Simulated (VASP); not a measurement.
# FeB4 (Pnnm) in VASP: single point with r2SCAN

Aim: the single point of FeB4 with r2SCAN.

All numbers are computed with VASP 6.6.1; they aren't measurements. Logs are shortened: lines on timing, memory, paths and dates and some standing lists are left out, and cuts for length are marked.

## 1. The cell of the first run

The structure is orthorhombic, space group Pnnm (No. 58). The conventional cell has a = 4.566 Å, b = 5.280 Å, c = 3.035 Å, α = 90.00°, β = 90.00°, γ = 90.00°. Within 2.7 Å of Fe (site symmetry 2/m) lie 12 B at 2.00 to 2.26 Å. Within 2.3 Å of B (site symmetry m) lie 4 B at 1.70 to 1.90 Å and 3 Fe at 2.00 to 2.15 Å. Within 2.3 Å of B (site symmetry m) lie 5 B at 1.70 to 2.02 Å and 3 Fe at 2.10 to 2.26 Å.

## 2. Single point, r2SCAN (7.32 Å³/atom)

File POSCAR:

```
FeB4
1.0
    4.5664614543      0.0000000000      0.0000000000
    0.0000000000      5.2797885341      0.0000000000
    0.0000000000      0.0000000000      3.0345717506
Fe B
2 8
Direct
    0.0000000000      0.0000000000      0.0000000000
    0.5000000000      0.5000000000      0.5000000000
    0.2464728341      0.3136028443      0.0000000000
    0.7535271659      0.6863971557      0.0000000000
    0.7464728341      0.1863971557      0.5000000000
    0.2535271659      0.8136028443      0.5000000000
    0.3361661196      0.1284238340      0.5000000000
    0.6638338804      0.8715761660      0.5000000000
    0.8361661196      0.3715761660      0.0000000000
    0.1638338804      0.6284238340      0.0000000000
```

File INCAR.step1:

```
PREC = Accurate
ENCUT = 660
ISMEAR = 0
SIGMA = 0.1
LREAL = F
LASPH = T
NELM = 120
NBANDS = 31
GGA = PE
ALGO = Normal
EDIFF = 1E-5
LWAVE = T
LCHARG = F
GGA_COMPAT = F
```

File INCAR.step2:

```
PREC = Accurate
ENCUT = 660
EDIFF = 1E-6
ISMEAR = 0
SIGMA = 0.1
LREAL = F
LASPH = T
NELM = 120
ALGO = Normal
ISIF = 2
LWAVE = F
LCHARG = T
METAGGA = R2SCAN
LMIXTAU = T
LELF = T
LVHAR = T
NBANDS = 31
ISTART = 1
GGA_COMPAT = F
```

File KPOINTS:

```
Automatic mesh
0
Gamma
  8 8 12
```

Potentials or basis: VASP PAW PBE potentials, release 64 (Fe, B).

On the command line:

```
cat potpaw_PBE.64/Fe/POTCAR potpaw_PBE.64/B/POTCAR > POTCAR
cp INCAR.step1 INCAR
mpirun -np 1 vasp_std > vasp.out
cp INCAR.step2 INCAR
mpirun -np 1 vasp_std > vasp.out
```

OUTCAR:

```text
PREC = Accurate
   ENCUT = 660
   EDIFF = 1E-6
   ISMEAR = 0
   LREAL = F
   LASPH = T
   NELM = 120
   ISIF = 2
   METAGGA = R2SCAN
   ISTART = 1

 ion  position               nearest neighbor table
   1  0.000  0.000  0.000-   3 2.00   4 2.00   9 2.10  10 2.10   5 2.15   6 2.15   5 2.15   6 2.15
                             7 2.26   8 2.26   7 2.26   8 2.26
   2  0.500  0.500  0.500-   5 2.00   6 2.00   7 2.10   8 2.10   3 2.15   4 2.15   3 2.15   4 2.15
                             9 2.26  10 2.26   9 2.26  10 2.26
   3  0.246  0.314  0.000-  10 1.70   7 1.85   7 1.85   9 1.90   1 2.00   2 2.15   2 2.15
   4  0.754  0.686  0.000-   9 1.70   8 1.85   8 1.85  10 1.90   1 2.00   2 2.15   2 2.15
   5  0.746  0.186  0.500-   8 1.70   9 1.85   9 1.85   7 1.90   2 2.00   1 2.15   1 2.15
   6  0.254  0.814  0.500-   7 1.70  10 1.85  10 1.85   8 1.90   2 2.00   1 2.15   1 2.15
   7  0.336  0.128  0.500-   6 1.70   3 1.85   3 1.85   5 1.90   8 2.02   2 2.10   1 2.26   1 2.26

   8  0.664  0.872  0.500-   5 1.70   4 1.85   4 1.85   6 1.90   7 2.02   2 2.10   1 2.26   1 2.26

   9  0.836  0.372  0.000-   4 1.70   5 1.85   5 1.85   3 1.90  10 2.02   1 2.10   2 2.26   2 2.26

  10  0.164  0.628  0.000-   3 1.70   6 1.85   6 1.85   4 1.90   9 2.02   1 2.10   2 2.26   2 2.26

  LATTYP: Found a simple orthorhombic cell.
 ALAT       =     3.0345717506
 B/A-ratio  =     1.5048124841
 C/A-ratio  =     1.7398792871

  Lattice vectors:

 A1 = (   0.0000000000,   0.0000000000,   3.0345717506)
 A2 = (   4.5664614543,   0.0000000000,   0.0000000000)
 A3 = (   0.0000000000,   5.2797885341,   0.0000000000)

Analysis of symmetry for initial positions (statically):
=====================================================================
 Subroutine PRICEL returns:
 Original cell was already a primitive cell.

 Routine SETGRP: Setting up the symmetry group for a
 simple orthorhombic supercell.

 Subroutine GETGRP returns: Found  8 space group operations
 (whereof  4 operations were pure point group operations)
 out of a pool of  8 trial point group operations.

The static configuration has the point symmetry C_2h.
 The point group associated with its full space group is D_2h.

Analysis of symmetry for dynamics (positions and initial velocities):
=====================================================================
 Subroutine PRICEL returns:
 Original cell was already a primitive cell.

 Routine SETGRP: Setting up the symmetry group for a
 simple orthorhombic supercell.

 Subroutine GETGRP returns: Found  8 space group operations
 (whereof  4 operations were pure point group operations)
 out of a pool of  8 trial point group operations.

The dynamic configuration has the point symmetry C_2h.
 The point group associated with its full space group is D_2h.

 Subroutine INISYM returns: Found  8 space group operations
 (whereof  4 operations are pure point group operations),
 and found     1 'primitive' translations

----------------------------------------------------------------------------------------

                                     Primitive cell

  volume of cell :      73.1634

  direct lattice vectors                    reciprocal lattice vectors
     4.566461454  0.000000000  0.000000000     0.218987943  0.000000000  0.000000000
     0.000000000  5.279788534  0.000000000     0.000000000  0.189401525  0.000000000
     0.000000000  0.000000000  3.034571751     0.000000000  0.000000000  0.329535790

  length of vectors
     4.566461454  5.279788534  3.034571751     0.218987943  0.189401525  0.329535790

  position of ions in fractional coordinates (direct lattice)
     0.000000000  0.000000000  0.000000000
     0.500000000  0.500000000  0.500000000
     0.246472834  0.313602844  0.000000000
     0.753527166  0.686397156  0.000000000
     0.746472834  0.186397156  0.500000000
     0.253527166  0.813602844  0.500000000
     0.336166120  0.128423834  0.500000000
     0.663833880  0.871576166  0.500000000
     0.836166120  0.371576166  0.000000000
     0.163833880  0.628423834  0.000000000

  ion indices of the primitive-cell ions
   primitive index   ion index
                 1           1
                 2           2
                 3           3
                 4           4
                 5           5
                 6           6
                 7           7
                 8           8
                 9           9
                10          10

----------------------------------------------------------------------------------------

 KPOINTS: Automatic mesh

Automatic generation of k-mesh.
 Grid dimensions read from file:
 generate k-points for:    8    8   12

 Generating k-lattice:

  Cartesian coordinates                     Fractional coordinates (reciprocal lattice)
     0.027373493  0.000000000  0.000000000     0.125000000  0.000000000  0.000000000
     0.000000000  0.023675191  0.000000000     0.000000000  0.125000000  0.000000000
     0.000000000  0.000000000  0.027461316     0.000000000  0.000000000  0.083333333

  Length of vectors
     0.027373493  0.023675191  0.027461316

  Shift w.r.t. Gamma in fractional coordinates (k-lattice)
     0.000000000  0.000000000  0.000000000

 Subroutine IBZKPT returns following result:
 ===========================================

 Found    175 irreducible k-points:

 Following reciprocal coordinates:
            Coordinates               Weight
  0.000000  0.000000  0.000000      1.000000
  0.125000  0.000000  0.000000      2.000000
  0.250000  0.000000  0.000000      2.000000
  0.375000  0.000000  0.000000      2.000000
  0.500000  0.000000  0.000000      1.000000
  0.000000  0.125000  0.000000      2.000000
[... 16 lines left out ...]
  0.250000  0.500000  0.000000      2.000000
  0.375000  0.500000  0.000000      2.000000
 [... further k-points ...]
   k-points           NKPTS =    175   k-points in BZ     NKDIM =    175   number of bands    NBANDS=     31
   number of dos      NEDOS =    301   number of ions     NIONS =     10
   total plane-waves  NPLWV =  53760
   dimension x,y,z NGX =    40 NGY =   48 NGZ =   28
   dimension x,y,z NGXF=    80 NGYF=   96 NGZF=   56
   ions per type =               2   8
   NGX,Y,Z   is equivalent  to a cutoff of  14.56, 15.11, 15.34 a.u.
   NGXF,Y,Z  is equivalent  to a cutoff of  29.12, 30.23, 30.68 a.u.
 SYSTEM =  unknown system
   PREC   = accura    normal or accurate (medium, high low for compatibility)
   ISTART =      1    job   : 0-new  1-cont  2-samecut
   ICHARG =      0    charge: 1-file 2-atom 10-const
   ISPIN  =      1    spin polarized calculation?
   LNONCOLLINEAR =      F non collinear calculations
   LSORBIT =      F    spin-orbit coupling
   LASPH  =      T    aspherical Exc in radial PAW
   ENCUT  =  660.0 eV  48.51 Ry    6.96 a.u.   9.57 11.06  6.36*2*pi/ulx,y,z
   NELM   =    120;   NELMIN=  2; NELMDL=  0     # of ELM steps
   EDIFF  = 0.1E-05   stopping-criterion for ELM
   LREAL  =      F    real-space projection
   EDIFFG = 0.1E-04   stopping-criterion for IOM
   NSW    =      0    number of steps for IOM
   IBRION =     -1    ionic relax: 0-MD 1-quasi-New 2-CG
   NFREE  =      0    steps in history (QN), initial steepest desc. (CG)
   ISIF   =      2    stress and relaxation
   ISYM   =      2    0-nonsym 1-usesym 2-fastsym
   POTIM  = 0.5000    time-step for ionic-motion
   TEBEG  =    0.0;   TEEND  =   0.0 temperature during run
   PSTRESS=    0.0 pullay stress
   NELECT =      40.0000    total number of electrons
   NUPDOWN=      -1.0000    fix difference up-down
   EMIN   =  10.00;   EMAX   =-10.00  energy-range for DOS
   EFERMI =   0.00;   METHOD = LEGACY
   ISMEAR =     0;   SIGMA  =   0.10  broadening in eV -4-tet -1-fermi 0-gaus
   EFERMI_NEDOS =   21; number of points for ismear=-14 and -15
   IALGO  =     38    algorithm
   IMIX   =      4    mixing-type and parameters
     AMIX     =   0.40;   BMIX     =  1.00
     AMIX_MAG =   1.60;   BMIX_MAG =  1.00
  volume/ion in A,a.u.               =       7.32        49.37
  Fermi-wavevector in a.u.,A,eV,Ry     =   1.338639  2.529662 24.381032  1.791955
  Thomas-Fermi vector in A             =   2.467094
   LORBIT       =      0    0 simple, 1 ext, 2 COOP (PROOUT), +10 PAW based schemes
   METAGGA = R2SCAN    functional components
   LHFCALC =     F    Hartree Fock is set to
   AEXX    =    0.0000 exact exchange contribution
   IVDW    =     0    specifies the selected vdW correction
   LEPSILON=     F    determine dielectric tensor
   LRPA    =     F    only Hartree local field effects (RPA)
 non-spin polarized calculation
 Gauss-broadening in eV      SIGMA  =   0.10
  energy-cutoff  :      660.00
  volume of cell :       73.16
 maximum number of plane-waves:      2848
 NGX is ok and might be reduce to    40
   NGX = 19   NGY = 23   NGZ = 13

 number of electron      39.9999994 magnetization

 Free energy of the ion-electron system (eV)
  ---------------------------------------------------
  ext. energy  EPLUGINS =         0.00000000
  ---------------------------------------------------
  free energy    TOTEN  =       -88.35993934 eV

  energy without entropy =      -88.34350535  energy(sigma->0) =      -88.35172234

 E-fermi :   8.0171     XC(G=0): -13.5530

 val. band max:        8.0164710565   @ k =   0.3750   0.0000   0.0000
 cond. band min:       8.0194589602   @ k =   0.2500   0.0000   0.1667
 fundamental gap:      0.0029879037
 Fermi energy:         8.0170577802

 k-point     1 :       0.0000    0.0000    0.0000
  band No.  band energies     occupation
      1      -8.5388      2.00000
      2      -4.5341      2.00000
      3      -4.1583      2.00000
      4      -2.6064      2.00000
      5      -1.5252      2.00000
      6      -0.6282      2.00000
[... 23 lines left out ...]
     30      14.5195      0.00000
     31      15.0643      0.00000

 k-point     2 :       0.1250    0.0000    0.0000
  band No.  band energies     occupation
      1      -8.4403      2.00000
      2      -4.6665      2.00000
      3      -4.0864      2.00000
      4      -3.2118      2.00000
      5      -0.9960      2.00000
      6      -0.5647      2.00000
[... 740 lines left out ...]
 k-point    24 :       0.3750    0.5000    0.0000
  band No.  band energies     occupation
      1      -6.5595      2.00000
      2      -6.5595      2.00000
      3      -4.9531      2.00000
      4      -4.9531      2.00000
      5       0.5158      2.00000
      6       0.5158      2.00000
[... 23 lines left out ...]
     30      14.5247      0.00000
     31      16.0965      0.00000

 [... further k-points ...]
[... 5 lines left out ...]
  --------------------------------------------------------------------------------------
  -------------------------------------------------------------------------------------
  Total       -3.3366206     -3.2303807     -3.2627662      0.0000000      0.0000000      0.0000000
  in kB      -73.0674031    -70.7408952    -71.4500938      0.0000000      0.0000000      0.0000000
  external PRESSURE =     -71.7527973 kB  Pullay stress =       0.0000000 kB

 VOLUME and BASIS-vectors are now :
 -----------------------------------------------------------------------------
  energy-cutoff  :      660.00
  volume of cell :       73.16
      direct lattice vectors                 reciprocal lattice vectors
     4.566461454  0.000000000  0.000000000     0.218987943  0.000000000  0.000000000
     0.000000000  5.279788534  0.000000000     0.000000000  0.189401525  0.000000000
     0.000000000  0.000000000  3.034571751     0.000000000  0.000000000  0.329535790

 POSITION                                       TOTAL-FORCE (eV/Angst)
 -----------------------------------------------------------------------------------
      0.00000      0.00000      0.00000         0.000000      0.000000      0.000000
      2.28323      2.63989      1.51729         0.000000      0.000000      0.000000
      1.12551      1.65576      0.00000         0.006389      0.005039      0.000000
      3.44095      3.62403      0.00000        -0.006389     -0.005039      0.000000
      3.40874      0.98414      1.51729         0.006389     -0.005039      0.000000
      1.15772      4.29565      1.51729        -0.006389      0.005039      0.000000
      1.53509      0.67805      1.51729         0.012761     -0.004308     -0.000000
      3.03137      4.60174      1.51729        -0.012761      0.004308      0.000000
      3.81832      1.96184      0.00000         0.012761      0.004308     -0.000000
      0.74814      3.31794      0.00000        -0.012761     -0.004308      0.000000
 -----------------------------------------------------------------------------------
    total drift:                               -0.000000      0.000000     -0.000000

  FREE ENERGIE OF THE ION-ELECTRON SYSTEM (eV)
  ---------------------------------------------------
  free  energy   TOTEN  =       -88.3599393375 eV

  energy  without entropy=      -88.3435053456  energy(sigma->0) =      -88.35172234
```

It took 22 min on 1 thread of Intel Xeon Platinum 8488C (Sapphire Rapids), shared host; peak memory 0.56 GiB.

Results:

| Item | Value |
| --- | --- |
| Free energy | -88.3599 eV |
| Pressure | -7.2 GPa |
| Largest force | 0.013 eV/Å |
| Band gap on the k mesh | zero (bands 20 and 21 overlap by 0.78 eV) |

Forces on the atoms (eV/Å):
```
Fe   0.000  0.000  0.000
Fe   0.000  0.000  0.000
B    0.006  0.005  0.000
B   -0.006 -0.005  0.000
B    0.006 -0.005  0.000
B   -0.006  0.005  0.000
B    0.013 -0.004  0.000
B   -0.013  0.004  0.000
B    0.013  0.004  0.000
B   -0.013 -0.004  0.000
```

Caveat: the cell stands under tension; the PAW data sets were made with another functional, which shifts forces and pressure a little; the run has no spin polarisation. Spin polarisation is off, so any magnetic state and its effect on volume and gap are missing.
